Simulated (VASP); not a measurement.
# Hf2Sc: pressure against volume scale, fitted and tested on a withheld row

System: Hf2Sc, 2 Hf and 1 Sc in the cell, space group P6/mmm. It takes the structure of COD entry 4344350, LuSi2 (space group 191 there), with all of its atoms replaced by other elements, volume scaled by an estimate. From the study “A VASP study of Hf2Sc (SCAN): structure first, properties next”.

Method: SCAN; plane waves and PAW (Hf_pv, Sc_sv); invented cell (VASP 6.6.1). Settings shared by all rows: PAW datasets (Hf_pv, Sc_sv), PAW release PBE 64, 6×6×9 k-mesh, ENCUT 400 eV, ISMEAR 1, SIGMA 0.2 eV. Spin-orbit coupling is left out, and with elements this heavy it would split and shift bands near the Fermi level. The k-sampling is coarse for a metal, so the Fermi level, pressures and the shape of the cell carry errors. With an odd electron count and no spin the cell is a metal by construction. All values are for a static lattice at zero temperature.

Computed values, one withheld:

| volume scale | pressure (GPa) |
| --- | --- |
| 0.94 | 6.16 |
| 0.96 | 3.90 |
| 0.98 | 1.87 |
| 1 | ? |
| 1.02 | -1.64 |
| 1.04 | -3.31 |
| 1.06 | -4.70 |

**Question.** Fit the rows given and predict the pressure at volume scale = 1.

**Law.** The bulk modulus is B = −dP/d ln V, and it changes with volume, so the pressure is fitted as a parabola in u = ln(V/1). In symbols, P = c0 + c1 u + c2 u², with pressure in GPa.

**Fit.** Least squares on 6 rows gives c0 = 0.016043, c1 = -89.6922 and c2 = 149.682.

| volume scale | u | computed | fit | computed − fit |
| --- | --- | --- | --- | --- |
| 0.94 | -0.061875 | 6.16 | 6.139 | 0.021 |
| 0.96 | -0.040822 | 3.90 | 3.927 | -0.027 |
| 0.98 | -0.020203 | 1.87 | 1.889 | -0.019 |
| 1.02 | 0.019803 | -1.64 | -1.701 | 0.061 |
| 1.04 | 0.039221 | -3.31 | -3.271 | -0.039 |
| 1.06 | 0.058269 | -4.70 | -4.702 | 0.002 |

At V = 1, where u = 0, the slope gives B = −dP/d ln V = 89.7 GPa. The fit crosses zero pressure at u = 1.8e-4, V = 1.

Shape and fractional positions are held, so this modulus can lie above that of a cell free to relax.

**Prediction.** At volume scale = 1, u = 0, so the law predicts 0.016 GPa. The computed value is -0.01 GPa, 0.026 below the prediction. The row lies between fitted rows, so this is an interpolation. The miss is smaller than the rms residual of the fit, 0.034.

Wall times in the study that this comes from, which may hold more runs than are used here (VASP, SCF, SCAN, Hf2Sc, 3 atoms, k-mesh 6×6×9, cutoff 400 eV): 7 runs, 78 s to 2.5 min each, on 1 MPI rank of Intel Xeon Platinum 8375C at 2.90GHz (Ice Lake), shared host.

[Hosts, paths, dates, database ids (printed as entryN), source tags and the programs' standing remarks are cut or masked in the printed files.]

[A measured line is paired with the nearest computed mode of its activity, which favours agreement.]

[In band tables of VASP the shares of atoms and orbitals are scaled to a sum of 1 inside the atoms' spheres.]
